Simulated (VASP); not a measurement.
# Hf7NO16 (a cell with a defect) in VASP: notebook

Hf7NO16 (a cell with a defect) is run at these levels: HSE06, PBE; tasks: single point.

Program: VASP 6.6.1. These are calculated values, not measurements. Logs are shortened: lines on timing, memory, paths and dates and some standing lists are left out, and cuts for length are marked.

### 1 The cell of the first run

The cell holds a defect, 24 atoms: a = 7.471 Å, b = 6.784 Å, c = 7.336 Å, α = 63.75°, β = 65.72°, γ = 61.72°.

### 2 Single point, HSE06

POSCAR

```
Hf7NO16
1.0
   -0.8929106187      5.2124939765      5.2775973300
    4.2687115496      0.0000000000      5.2725637241
    5.1616221682      5.2124939765     -0.0050336059
Hf N O
7 1 16
Direct
    0.4341478421      0.2710373765      0.0280684994
    0.9500043916      0.7755674757      0.5158196097
    0.0067569448      0.7845873214      0.9493569232
    0.5071481344      0.2526984507      0.4346253061
    0.0751897328      0.2030768702      0.4916014948
    0.5445456660      0.7639892986      0.9387776400
    0.9790348609      0.2319034180      0.0554875375
    0.6115157521      0.5297347521      0.5279917290
    0.1176769351      0.8511339979      0.6126645119
    0.6219474430      0.3741665608      0.1208398801
    0.0894252980      0.4196736891      0.1419273323
    0.6139490847      0.9265524126      0.6312994115
    0.3433591046      0.6511719810      0.9221360537
    0.8584903475      0.1682896032      0.3959823724
    0.3906290857      0.1016614857      0.3465747121
    0.8826148126      0.5900845585      0.8596246501
    0.3033207791      0.0530744509      0.0214934717
    0.7551051763      0.5072751016      0.5929168681
    0.0360415759      0.1320446495      0.8030421465
    0.5965196398      0.6341463832      0.3470717253
    0.1931149365      0.4633559547      0.4751662882
    0.6889186591      0.9872475228      0.9538519452
    0.4874074602      0.4143596441      0.6574318605
    0.9456243845      0.8881713377      0.2049112883
```

INCAR.step1

```
ALGO = Normal
EDIFF = 1E-5
ENCUT = 520
GGA = PE
GGA_COMPAT = F
ISIF = 2
ISMEAR = -1
LASPH = T
LCHARG = F
LREAL = F
LWAVE = T
NBANDS = 104
NELECT = 170.0
NELM = 120
PREC = Accurate
SIGMA = 0.01
```

INCAR.step2

```
ALGO = Normal
EDIFF = 1E-6
ENCUT = 520
GGA = PE
GGA_COMPAT = F
HFSCREEN = 0.2079
ISIF = 2
ISMEAR = -1
ISTART = 1
LASPH = T
LCHARG = F
LHFCALC = T
LREAL = F
LWAVE = F
NBANDS = 104
NELECT = 170.0
NELM = 120
PREC = Accurate
PRECFOCK = Fast
SIGMA = 0.01
```

KPOINTS

```
Automatic mesh
0
Gamma
  1 1 1
  0.25 0.25 0.25
```

Potentials or basis: VASP PAW PBE potentials, release 64 (Hf_pv, N, O).

Started as:

```bash
> cat potpaw_PBE.64/Hf_pv/POTCAR potpaw_PBE.64/N/POTCAR potpaw_PBE.64/O/POTCAR > POTCAR
> cp INCAR.step1 INCAR
> mpirun -np 1 vasp_std > vasp.out
> cp INCAR.step2 INCAR
> mpirun -np 1 vasp_std > vasp.out
```

OUTCAR:

```text
EDIFF = 1E-6
   ENCUT = 520
   GGA = PE
   HFSCREEN = 0.2079
   ISIF = 2
   ISMEAR = -1
   ISTART = 1
   LASPH = T
   LHFCALC = T
   LREAL = F
   NELECT = 170.0
   NELM = 120
   PREC = Accurate
   PRECFOCK = Fast

 ion  position               nearest neighbor table
   1  0.434  0.271  0.028-  22 2.06  15 2.06  17 2.15  13 2.17  11 2.21  10 2.25  23 2.37   4 3.19
                             5 3.35   6 3.44   3 3.44   7 3.45   6 3.54
   2  0.950  0.776  0.516-   9 2.00  24 2.07  21 2.08  12 2.16  16 2.22  14 2.24  18 2.58   6 3.33
                             5 3.36   4 3.40   3 3.41   7 3.44   5 3.61
   3  0.007  0.785  0.949-  24 2.09  22 2.10   9 2.16  11 2.16  13 2.18  19 2.19  16 2.34   5 3.34
                             7 3.35   2 3.41   1 3.44   6 3.56   7 3.57
   4  0.507  0.253  0.435-  12 2.02  10 2.02  15 2.03  21 2.06  23 2.26  14 2.33  20 2.71   8 2.75
                             1 3.19   5 3.24   2 3.40   7 3.46   6 3.72   6 3.78
   5  0.075  0.203  0.492-  19 2.04  15 2.05   9 2.06  14 2.15  21 2.26  11 2.31  18 2.40   4 3.24
                             3 3.34   1 3.35   2 3.36   7 3.46   2 3.61
   6  0.545  0.764  0.939-  12 1.99  13 2.05  17 2.07  16 2.16  10 2.27  22 2.29  20 2.86   2 3.33
                             1 3.44   1 3.54   3 3.56   7 3.57   4 3.72   4 3.78
   7  0.979  0.232  0.055-  19 2.06  17 2.10  16 2.14  24 2.18  14 2.19  11 2.20  10 2.28   3 3.35
                             2 3.44   1 3.45   5 3.46   4 3.46   3 3.57   6 3.57
   8  0.612  0.530  0.528-  20 1.22  18 1.27  23 1.30   4 2.75
   9  0.118  0.851  0.613-   2 2.00   5 2.06   3 2.16
  10  0.622  0.374  0.121-   4 2.02   1 2.25   6 2.27   7 2.28
  11  0.089  0.420  0.142-   3 2.16   7 2.20   1 2.21   5 2.31
  12  0.614  0.927  0.631-   6 1.99   4 2.02   2 2.16
  13  0.343  0.651  0.922-   6 2.05   1 2.17   3 2.18
  14  0.858  0.168  0.396-   5 2.15   7 2.19   2 2.24   4 2.33
  15  0.391  0.102  0.347-   4 2.03   5 2.05   1 2.06
  16  0.883  0.590  0.860-   7 2.14   6 2.16   2 2.22   3 2.34
  17  0.303  0.053  0.021-   6 2.07   7 2.10   1 2.15
  18  0.755  0.507  0.593-   8 1.27   5 2.40   2 2.58
  19  0.036  0.132  0.803-   5 2.04   7 2.06   3 2.19
  20  0.597  0.634  0.347-   8 1.22   4 2.71   6 2.86
  21  0.193  0.463  0.475-   4 2.06   2 2.08   5 2.26
  22  0.689  0.987  0.954-   1 2.06   3 2.10   6 2.29
  23  0.487  0.414  0.657-   8 1.30   4 2.26   1 2.37
  24  0.946  0.888  0.205-   2 2.07   3 2.09   7 2.18

  LATTYP: Found a base centered monoclinic cell.
 ALAT       =    10.3232492453
 B/A-ratio  =     1.0098552990
 C/A-ratio  =     0.6571515134
 COS(beta)  =    -0.6284796799

  Lattice vectors:

 A1 = (  -5.1616221683,   5.2124939765,   0.0050336059)
 A2 = (  -5.1616221682,  -5.2124939765,   0.0050336059)
 A3 = (   4.2687115496,   0.0000000000,   5.2725637241)

Analysis of symmetry for initial positions (statically):
[... 171 lines left out ...]
   GGA     = PE    functional components
   LHFCALC =     T    Hartree Fock is set to
   PRECFOCK=fast      Normal, Fast or Accurate (Low or Medium for compatibility)
   ENCUT4O =  -1.0   cutoff for four orbital integrals eV
   NKREDX  =     1    reduce k-point grid by
   NKREDY  =     1    reduce k-point grid by
   NKREDZ  =     1    reduce k-point grid by
   AEXX    =    0.2500 exact exchange contribution
   HFSCREEN=    0.2079 screening length (either q_TF or 0.3 A-1)
   HFSCREENC=   0.2079 screening length for correlation (either q_TF or 0.3 A-1)
   ENCUTFOCK=  -1.0 apply spherical cutoff to Coloumb kernel
   IVDW    =     0    specifies the selected vdW correction
   LEPSILON=     F    determine dielectric tensor
   LRPA    =     F    only Hartree local field effects (RPA)
 non-spin polarized calculation
  energy-cutoff  :      520.00
  volume of cell :      283.94
 maximum number of plane-waves:      7636
 NGX is ok and might be reduce to    56
  NGX = 30; NGY = 28; NGZ = 30

 number of electron     169.9999998 magnetization

 Free energy of the ion-electron system (eV)
  ---------------------------------------------------
  ext. energy  EPLUGINS =         0.00000000
  ---------------------------------------------------
  free energy    TOTEN  =      -280.56941397 eV

  energy without entropy =     -280.56941397  energy(sigma->0) =     -280.56941397

 E-fermi :   1.7975     XC(G=0):  -8.9882

 val. band max:        1.4462228084   @ k =   0.0000  -0.2500  -0.0000
 cond. band min:       4.9328183698   @ k =   0.0000  -0.2500  -0.0000
 fundamental gap:      3.4865955614
 Fermi energy:         1.7974781474

 k-point     1 :       0.2500    0.2500    0.2500
  band No.  band energies     occupation
      1     -30.0215      2.00000
      2     -29.8998      2.00000
      3     -29.7774      2.00000
      4     -29.6259      2.00000
      5     -29.5908      2.00000
      6     -29.5691      2.00000
[... 89 lines left out ...]
     96       8.8244      0.00000
     97       8.9683      0.00000

 k-point     2 :       0.0000   -0.2500   -0.0000
  band No.  band energies     occupation
      1     -30.0502      2.00000
      2     -29.8838      2.00000
      3     -29.7711      2.00000
      4     -29.6370      2.00000
      5     -29.5878      2.00000
      6     -29.5683      2.00000
[... 89 lines left out ...]
     96       8.9664      0.00000
     97       9.0950      0.00000
 [bands above 97 left out]

------------------------ aborting loop because EDIFF is reached ----------------------------------------

  FORCE on cell =-STRESS in cart. coord.  units (eV):
  Direction    XX          YY          ZZ          XY          YZ          ZX
  --------------------------------------------------------------------------------------
  -------------------------------------------------------------------------------------
  Total      -22.5416129    -20.1552546    -24.4532271      1.7858655     -3.7160789     -0.4183742
  in kB     -127.1947561   -113.7293373   -137.9813537     10.0770396    -20.9685859     -2.3607452
  external PRESSURE =    -126.3018157 kB  Pullay stress =       0.0000000 kB

 VOLUME and BASIS-vectors are now :
 -----------------------------------------------------------------------------
  energy-cutoff  :      520.00
  volume of cell :      283.94
      direct lattice vectors                 reciprocal lattice vectors
    -0.892910619  5.212493977  5.277597330    -0.096792351  0.095923372  0.078363895
     4.268711550  0.000000000  5.272563724     0.096977163 -0.095923372  0.111147536
     5.161622168  5.212493977 -0.005033606     0.096792351  0.095923372 -0.078363895

 POSITION                                       TOTAL-FORCE (eV/Angst)
 -----------------------------------------------------------------------------------
      0.91420      2.40930      3.72018         0.061863      0.209261     -0.188848
      5.12487      7.64060      9.10037         0.057519      0.060460      0.260818
      8.24337      4.98374      4.16767         0.091422      0.005156      0.353272
      2.86923      4.90899      4.00670        -0.197271     -0.169852     -0.186294
      3.33720      2.95440      1.46508        -0.191786      0.353673     -0.075914
      7.62063      7.73181      6.89735        -0.004436     -0.265322      0.145563
[... 16 lines left out ...]
      4.72699      5.96747      4.75377        -0.469037      0.002124      0.804137
      4.00466      5.99716      9.67253         0.005209      0.172817      0.060460
 -----------------------------------------------------------------------------------
    total drift:                                0.000440     -0.000590     -0.000420

  FREE ENERGIE OF THE ION-ELECTRON SYSTEM (eV)
  ---------------------------------------------------
  free  energy   TOTEN  =      -280.5694139700 eV

  energy  without entropy=     -280.5694139700  energy(sigma->0) =     -280.56941397
```

OSZICAR.step1:

```text
N       E                     dE             d eps       ncg     rms          rms(c)
DAV:   1     0.118372707237E+04    0.11837E+04   -0.96322E+04   416   0.162E+03
DAV:   2    -0.179045378029E+03   -0.13628E+04   -0.13127E+04   488   0.428E+02
DAV:   3    -0.271558002712E+03   -0.92513E+02   -0.91989E+02   496   0.102E+02
DAV:   4    -0.273174471551E+03   -0.16165E+01   -0.16122E+01   496   0.143E+01
DAV:   5    -0.273212362301E+03   -0.37891E-01   -0.37847E-01   504   0.202E+00    0.135E+02
DAV:   6    -0.233645686653E+03    0.39567E+02   -0.21108E+02   456   0.442E+01    0.112E+02
DAV:   7    -0.233130211489E+03    0.51548E+00   -0.13407E+01   496   0.134E+01    0.646E+01
DAV:   8    -0.233049609664E+03    0.80602E-01   -0.13605E+00   496   0.490E+00    0.131E+01
DAV:   9    -0.232977450716E+03    0.72159E-01   -0.45085E-01   496   0.251E+00    0.464E+00
DAV:  10    -0.232974004355E+03    0.34464E-02   -0.47988E-02   504   0.795E-01    0.134E+00
DAV:  11    -0.232973781472E+03    0.22288E-03   -0.70950E-03   520   0.379E-01    0.449E-01
DAV:  12    -0.232974242544E+03   -0.46107E-03   -0.15156E-03   480   0.143E-01    0.142E-01
DAV:  13    -0.232974377996E+03   -0.13545E-03   -0.30088E-04   496   0.650E-02    0.911E-02
DAV:  14    -0.232974408860E+03   -0.30864E-04   -0.35051E-05   448   0.241E-02    0.203E-02
DAV:  15    -0.232974416945E+03   -0.80849E-05   -0.11408E-05   304   0.134E-02
   1 F= -.23297442E+03 E0= -.23297442E+03  d E =-.251286E-11
```

Wall time 37 min (1 thread of Oxide Virtual Turin-like, shared host); peak memory 0.56 GiB.

What came out:

- Free energy: -280.5694 eV
- Largest force: 0.982 eV/Å

Forces on the atoms (eV/Å):
```
Hf   0.062  0.209 -0.189
Hf   0.058  0.060  0.261
Hf   0.091  0.005  0.353
Hf  -0.197 -0.170 -0.186
Hf  -0.192  0.354 -0.076
Hf  -0.004 -0.265  0.146
Hf  -0.185  0.014 -0.142
N   -0.018  0.095 -0.092
O    0.386 -0.387 -0.225
O    0.008  0.080 -0.111
O   -0.258  0.010  0.025
O    0.019  0.175  0.132
O    0.066  0.255 -0.123
O   -0.118  0.062  0.056
O    0.403 -0.347  0.387
O    0.152 -0.095  0.062
O    0.040  0.011  0.160
O   -0.207 -0.786 -0.365
O   -0.065 -0.102 -0.147
O    0.424  0.755 -0.464
O   -0.093 -0.011 -0.177
O    0.094 -0.099 -0.149
O   -0.469  0.002  0.804
O    0.005  0.173  0.060
```

Caveat: the k points lie up to 0.55 Å⁻¹ apart; the cell carries a net charge on a neutralising background, which shifts energy and pressure; the cell is charged against a uniform background, so pressure and absolute levels hang on convention; the standard files for N, O and F lose accuracy on very short bonds; the PAW data sets were made with another functional, which shifts forces and pressure a little; spin-orbit coupling is left out, which moves the levels of the heavy elements.

(Part 1 of 2 ends here.)
